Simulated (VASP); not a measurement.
# Ba2ScO3F (I4mm) in VASP: single point with PBEsol

Aim: the single point of Ba2ScO3F with PBEsol.

All numbers are computed with VASP 6.6.1; they aren't measurements. Logs are shortened: lines on timing, memory, paths and dates and some standing lists are left out, and cuts for length are marked.

### 1 The cell of the first run

The structure is tetragonal, space group I4mm (No. 107). Conventional cell: a = 4.119 Å, b = 4.119 Å, c = 13.387 Å, α = 90.00°, β = 90.00°, γ = 90.00°. Ba (site symmetry 4mm) has 5 O at 2.69 Å and 4 F at 2.94 Å and 4 Sc at 3.53 Å and 1 Ba at 3.68 Å within 3.7 Å. Ba (site symmetry 4mm) has 1 F at 2.62 Å and 8 O at 2.83 to 2.93 Å and 4 Sc at 3.36 Å within 3.5 Å. Sc (site symmetry 4mm) has 5 O at 2.01 to 2.08 Å and 1 F at 2.40 Å within 2.7 Å. O (site symmetry 2mm) has 2 Sc at 2.08 Å and 2 Ba at 2.69 Å within 2.7 Å. Within 2.7 Å of O (site symmetry 4mm) lie 1 Sc at 2.01 Å and 1 Ba at 2.69 Å. Within 3.2 Å of F (site symmetry 4mm) lie 1 Sc at 2.40 Å and 5 Ba at 2.62 to 2.94 Å and 4 O at 2.97 Å.

### 2 Single point, PBEsol

Input file INCAR:

```
SYSTEM = Ba2ScO3F
  PREC = Accurate
  ENCUT = 520
  EDIFF = 1E-6
  ISMEAR = 0
  SIGMA = 0.02
  LREAL = .FALSE.
  LASPH = .TRUE.
  NELM = 80
  ALGO = Normal
  ISIF = 2
  LWAVE = .FALSE.
  LCHARG = .FALSE.
  GGA = PS
  NBANDS = 37
```

Input file KPOINTS:

```
regular mesh
0
G
  8 8 8
  0 0 0
```

Input file POSCAR:

```
Ba2ScO3F
1.0
   -2.0595717723      2.0595717723      6.6936673925
    2.0595717723     -2.0595717723      6.6936673925
    2.0595717723      2.0595717723     -6.6936673925
Ba Sc O F
2 1 3 1
Direct
    0.6359263057      0.6359263057      0.0000000000
    0.3613759001      0.3613759001      0.0000000000
    0.9869488598      0.9869488598      0.0000000000
    0.0063971359      0.5063971359      0.5000000000
    0.5063971359      0.0063971359      0.5000000000
    0.8369451513      0.8369451513      0.0000000000
    0.1660105213      0.1660105213      0.0000000000
```

Potentials or basis: VASP PAW PBE potentials, release 64 (Ba_sv, Sc_sv, O, F).

Launch:

```bash
$ cat potpaw_PBE.64/Ba_sv/POTCAR potpaw_PBE.64/Sc_sv/POTCAR potpaw_PBE.64/O/POTCAR potpaw_PBE.64/F/POTCAR > POTCAR
$ mpirun -np 1 vasp_std > vasp.out
```

OUTCAR:

```text
SYSTEM = Ba2ScO3F
   PREC = Accurate
   ENCUT = 520
   EDIFF = 1E-6
   ISMEAR = 0
   LREAL = .FALSE.
   LASPH = .TRUE.
   NELM = 80
   ISIF = 2
   GGA = PS

 ion  position               nearest neighbor table
   1  0.636  0.636  0.000-   6 2.69   5 2.69   4 2.69   5 2.69   4 2.69   7 2.94   7 2.94   7 2.94
                             7 2.94   3 3.53   3 3.53   3 3.53   3 3.53   2 3.68   2 4.19   2 4.19
   2  0.361  0.361  0.000-   7 2.62   5 2.83   4 2.83   4 2.83   5 2.83   6 2.93   6 2.93   6 2.93
                             6 2.93   3 3.36   3 3.36   3 3.36   3 3.36   1 3.68   1 4.19   1 4.19
   3  0.987  0.987  0.000-   6 2.01   4 2.08   5 2.08   4 2.08   5 2.08   7 2.40   2 3.36   2 3.36
                             2 3.36   2 3.36   1 3.53   1 3.53   1 3.53   1 3.53
   4  0.006  0.506  0.500-   3 2.08   3 2.08   1 2.69   1 2.69   2 2.83   2 2.83
   5  0.506  0.006  0.500-   3 2.08   3 2.08   1 2.69   1 2.69   2 2.83   2 2.83
   6  0.837  0.837  0.000-   3 2.01   1 2.69   2 2.93   2 2.93   2 2.93   2 2.93
   7  0.166  0.166  0.000-   3 2.40   2 2.62   1 2.94   1 2.94   1 2.94   1 2.94

  LATTYP: Found a body centered tetragonal cell.
 ALAT       =     4.1191435446
 C/A-ratio  =     3.2500287111

  Lattice vectors:

 A1 = (  -2.0595717723,   2.0595717723,   6.6936673925)
 A2 = (   2.0595717723,  -2.0595717723,   6.6936673925)
 A3 = (   2.0595717723,   2.0595717723,  -6.6936673925)

Analysis of symmetry for initial positions (statically):
=====================================================================
 Subroutine PRICEL returns:
 Original cell was already a primitive cell.

 Routine SETGRP: Setting up the symmetry group for a
 body centered tetragonal supercell.

 Subroutine GETGRP returns: Found  8 space group operations
 (whereof  8 operations were pure point group operations)
 out of a pool of 16 trial point group operations.

The static configuration has the point symmetry C_4v.

Analysis of symmetry for dynamics (positions and initial velocities):
=====================================================================
 Subroutine PRICEL returns:
 Original cell was already a primitive cell.

 Routine SETGRP: Setting up the symmetry group for a
 body centered tetragonal supercell.

 Subroutine GETGRP returns: Found  8 space group operations
 (whereof  8 operations were pure point group operations)
 out of a pool of 16 trial point group operations.

The dynamic configuration has the point symmetry C_4v.

 Subroutine INISYM returns: Found  8 space group operations
 (whereof  8 operations are pure point group operations),
 and found     1 'primitive' translations

----------------------------------------------------------------------------------------

                                     Primitive cell
[... 111 lines left out ...]
   PSTRESS=    0.0 pullay stress
   NELECT =      56.0000    total number of electrons
   NUPDOWN=      -1.0000    fix difference up-down
   EMIN   =  10.00;   EMAX   =-10.00  energy-range for DOS
   EFERMI =   0.00;   METHOD = LEGACY
   ISMEAR =     0;   SIGMA  =   0.02  broadening in eV -4-tet -1-fermi 0-gaus
   EFERMI_NEDOS =   21; number of points for ismear=-14 and -15
   IALGO  =     38    algorithm
   IMIX   =      4    mixing-type and parameters
     AMIX     =   0.40;   BMIX     =  1.00
     AMIX_MAG =   1.60;   BMIX_MAG =  1.00
  volume/ion in A,a.u.               =      16.22       109.49
  Fermi-wavevector in a.u.,A,eV,Ry     =   1.293336  2.444051 22.758726  1.672719
  Thomas-Fermi vector in A             =   2.424988
   LORBIT       =      0    0 simple, 1 ext, 2 COOP (PROOUT), +10 PAW based schemes
   GGA     = PS    functional components
   LHFCALC =     F    Hartree Fock is set to
   AEXX    =    0.0000 exact exchange contribution
   IVDW    =     0    specifies the selected vdW correction
   LEPSILON=     F    determine dielectric tensor
   LRPA    =     F    only Hartree local field effects (RPA)
 non-spin polarized calculation
 Gauss-broadening in eV      SIGMA  =   0.02
  energy-cutoff  :      520.00
  volume of cell :      113.57
 maximum number of plane-waves:      3089
   NGX = 27   NGY = 27   NGZ = 27

 number of electron      56.0000000 magnetization

 Free energy of the ion-electron system (eV)
  ---------------------------------------------------
  ext. energy  EPLUGINS =         0.00000000
  ---------------------------------------------------
  free energy    TOTEN  =       -51.47526134 eV

  energy without entropy =      -51.47526134  energy(sigma->0) =      -51.47526134

 E-fermi :   2.1276     XC(G=0): -10.4188

 val. band max:        1.9815376418   @ k =   0.5000   0.5000   0.0000
 cond. band min:       5.5461292649   @ k =   0.5000   0.5000   0.5000
 fundamental gap:      3.5645916231
 Fermi energy:         2.1276322731

 k-point     1 :       0.0000    0.0000    0.0000
  band No.  band energies     occupation
      1     -44.4720      2.00000
      2     -23.5367      2.00000
      3     -23.4960      2.00000
      4     -23.2987      2.00000
      5     -23.2987      2.00000
      6     -23.1649      2.00000
[... 949 lines left out ...]
     36       9.2806      0.00000
     37       9.6720      0.00000

 [... further k-points ...]

------------------------ aborting loop because EDIFF is reached ----------------------------------------

  FORCE on cell =-STRESS in cart. coord.  units (eV):
  Direction    XX          YY          ZZ          XY          YZ          ZX
  --------------------------------------------------------------------------------------
  -------------------------------------------------------------------------------------
  Total        1.0340394      1.0340394      1.3677212      0.0000000      0.0000000      0.0000000
  in kB       14.5871248     14.5871248     19.2943506      0.0000000      0.0000000      0.0000000
  external PRESSURE =      16.1562001 kB  Pullay stress =       0.0000000 kB

 VOLUME and BASIS-vectors are now :
 -----------------------------------------------------------------------------
  energy-cutoff  :      520.00
  volume of cell :      113.57
      direct lattice vectors                 reciprocal lattice vectors
    -2.059571772  2.059571772  6.693667393     0.000000000  0.242768913  0.074697467
     2.059571772 -2.059571772  6.693667393     0.242768913  0.000000000  0.074697467
     2.059571772  2.059571772 -6.693667393     0.242768913  0.242768913  0.000000000

 POSITION                                       TOTAL-FORCE (eV/Angst)
 -----------------------------------------------------------------------------------
      0.00000      0.00000      8.51336        -0.000000     -0.000000      0.129330
      0.00000      0.00000      4.83786         0.000000      0.000000     -0.056652
      0.00000      0.00000     13.21261         0.000000      0.000000      0.020078
      2.05957      0.00000      0.08564         0.000000     -0.000000     -0.020119
      0.00000      2.05957      0.08564        -0.000000      0.000000     -0.020119
      0.00000      0.00000     11.20446         0.000000      0.000000      0.000270
      0.00000      0.00000      2.22244         0.000000      0.000000     -0.052787
 -----------------------------------------------------------------------------------
    total drift:                                0.000001      0.000001     -0.000520

  FREE ENERGIE OF THE ION-ELECTRON SYSTEM (eV)
  ---------------------------------------------------
  free  energy   TOTEN  =       -51.4752613440 eV

  energy  without entropy=      -51.4752613440  energy(sigma->0) =      -51.47526134
```

OSZICAR:

```text
N       E                     dE             d eps       ncg     rms          rms(c)
DAV:   1     0.678021585906E+03    0.67802E+03   -0.26401E+04  4366   0.150E+03
DAV:   2     0.264603429679E+02   -0.65156E+03   -0.62983E+03  5054   0.445E+02
DAV:   3    -0.556948851853E+02   -0.82155E+02   -0.80481E+02  6037   0.154E+02
DAV:   4    -0.604962771313E+02   -0.48014E+01   -0.47862E+01  7236   0.399E+01
DAV:   5    -0.605689407457E+02   -0.72664E-01   -0.72573E-01  5778   0.416E+00    0.211E+01
DAV:   6    -0.518176116011E+02    0.87513E+01   -0.49670E+01  6804   0.495E+01    0.111E+01
DAV:   7    -0.516252341362E+02    0.19238E+00   -0.46566E+00  6496   0.121E+01    0.622E+00
DAV:   8    -0.514857072696E+02    0.13953E+00   -0.65023E-01  6388   0.640E+00    0.116E+00
DAV:   9    -0.514728669767E+02    0.12840E-01   -0.64756E-02  6352   0.183E+00    0.461E-01
DAV:  10    -0.514734831500E+02   -0.61617E-03   -0.24123E-02  6892   0.111E+00    0.210E-01
DAV:  11    -0.514750988881E+02   -0.16157E-02   -0.48456E-03  6128   0.507E-01    0.928E-02
DAV:  12    -0.514751596096E+02   -0.60722E-04   -0.17031E-03  6826   0.253E-01    0.521E-02
DAV:  13    -0.514752489565E+02   -0.89347E-04   -0.25168E-04  5350   0.964E-02    0.152E-02
DAV:  14    -0.514752622423E+02   -0.13286E-04   -0.92052E-05  6522   0.533E-02    0.111E-02
DAV:  15    -0.514752613935E+02    0.84878E-06   -0.10561E-05  5808   0.204E-02    0.297E-03
DAV:  16    -0.514752613440E+02    0.49466E-07   -0.24920E-06  4329   0.946E-03
   1 F= -.51475261E+02 E0= -.51475261E+02  d E =-.118049E-26
```

stdout:

```text
POSCAR found type information on POSCAR BaScO F
 POSCAR found :  4 types and       7 ions
 scaLAPACK will be used
 -----------------------------------------------------------------------------
|                                                                             |
|                                                                             |
|     You enforced a specific xc type in the INCAR file but a different       |
|     I HOPE YOU KNOW WHAT YOU ARE DOING!                                     |
|                                                                             |
 -----------------------------------------------------------------------------

 LDA part: xc-table for (Slater+PW92), standard interpolation
 POSCAR, INCAR and KPOINTS ok, starting setup
 FFT: planning ... GRIDC
 FFT: planning ... GRID_SOFT
 FFT: planning ... GRID
 WAVECAR not read
 entering main loop
```

Run time: 10 min. Hardware: 1 thread of Intel Xeon Platinum 8259CL at 2.50GHz (Skylake/Cascade Lake), shared host; peak memory 0.57 GiB.

Results:

- Free energy: -51.4753 eV
- Pressure: 1.6 GPa
- Largest force: 0.129 eV/Å
- Band gap on the k mesh: 3.56 eV (least direct gap 3.72 eV)

Forces on the atoms (eV/Å):
```
Ba   0.000  0.000  0.129
Ba   0.000  0.000 -0.057
Sc   0.000  0.000  0.020
O    0.000  0.000 -0.020
O    0.000  0.000 -0.020
O    0.000  0.000  0.000
F    0.000  0.000 -0.053
```

Stress tensor (GPa, compression positive):
```
1.46 0.00 0.00
0.00 1.46 0.00
0.00 0.00 1.93
```

Caveat: the PAW data sets were made with another functional, which shifts forces and pressure a little; spin-orbit coupling is left out, which moves the levels of the heavy elements. A k mesh can miss the band edges.
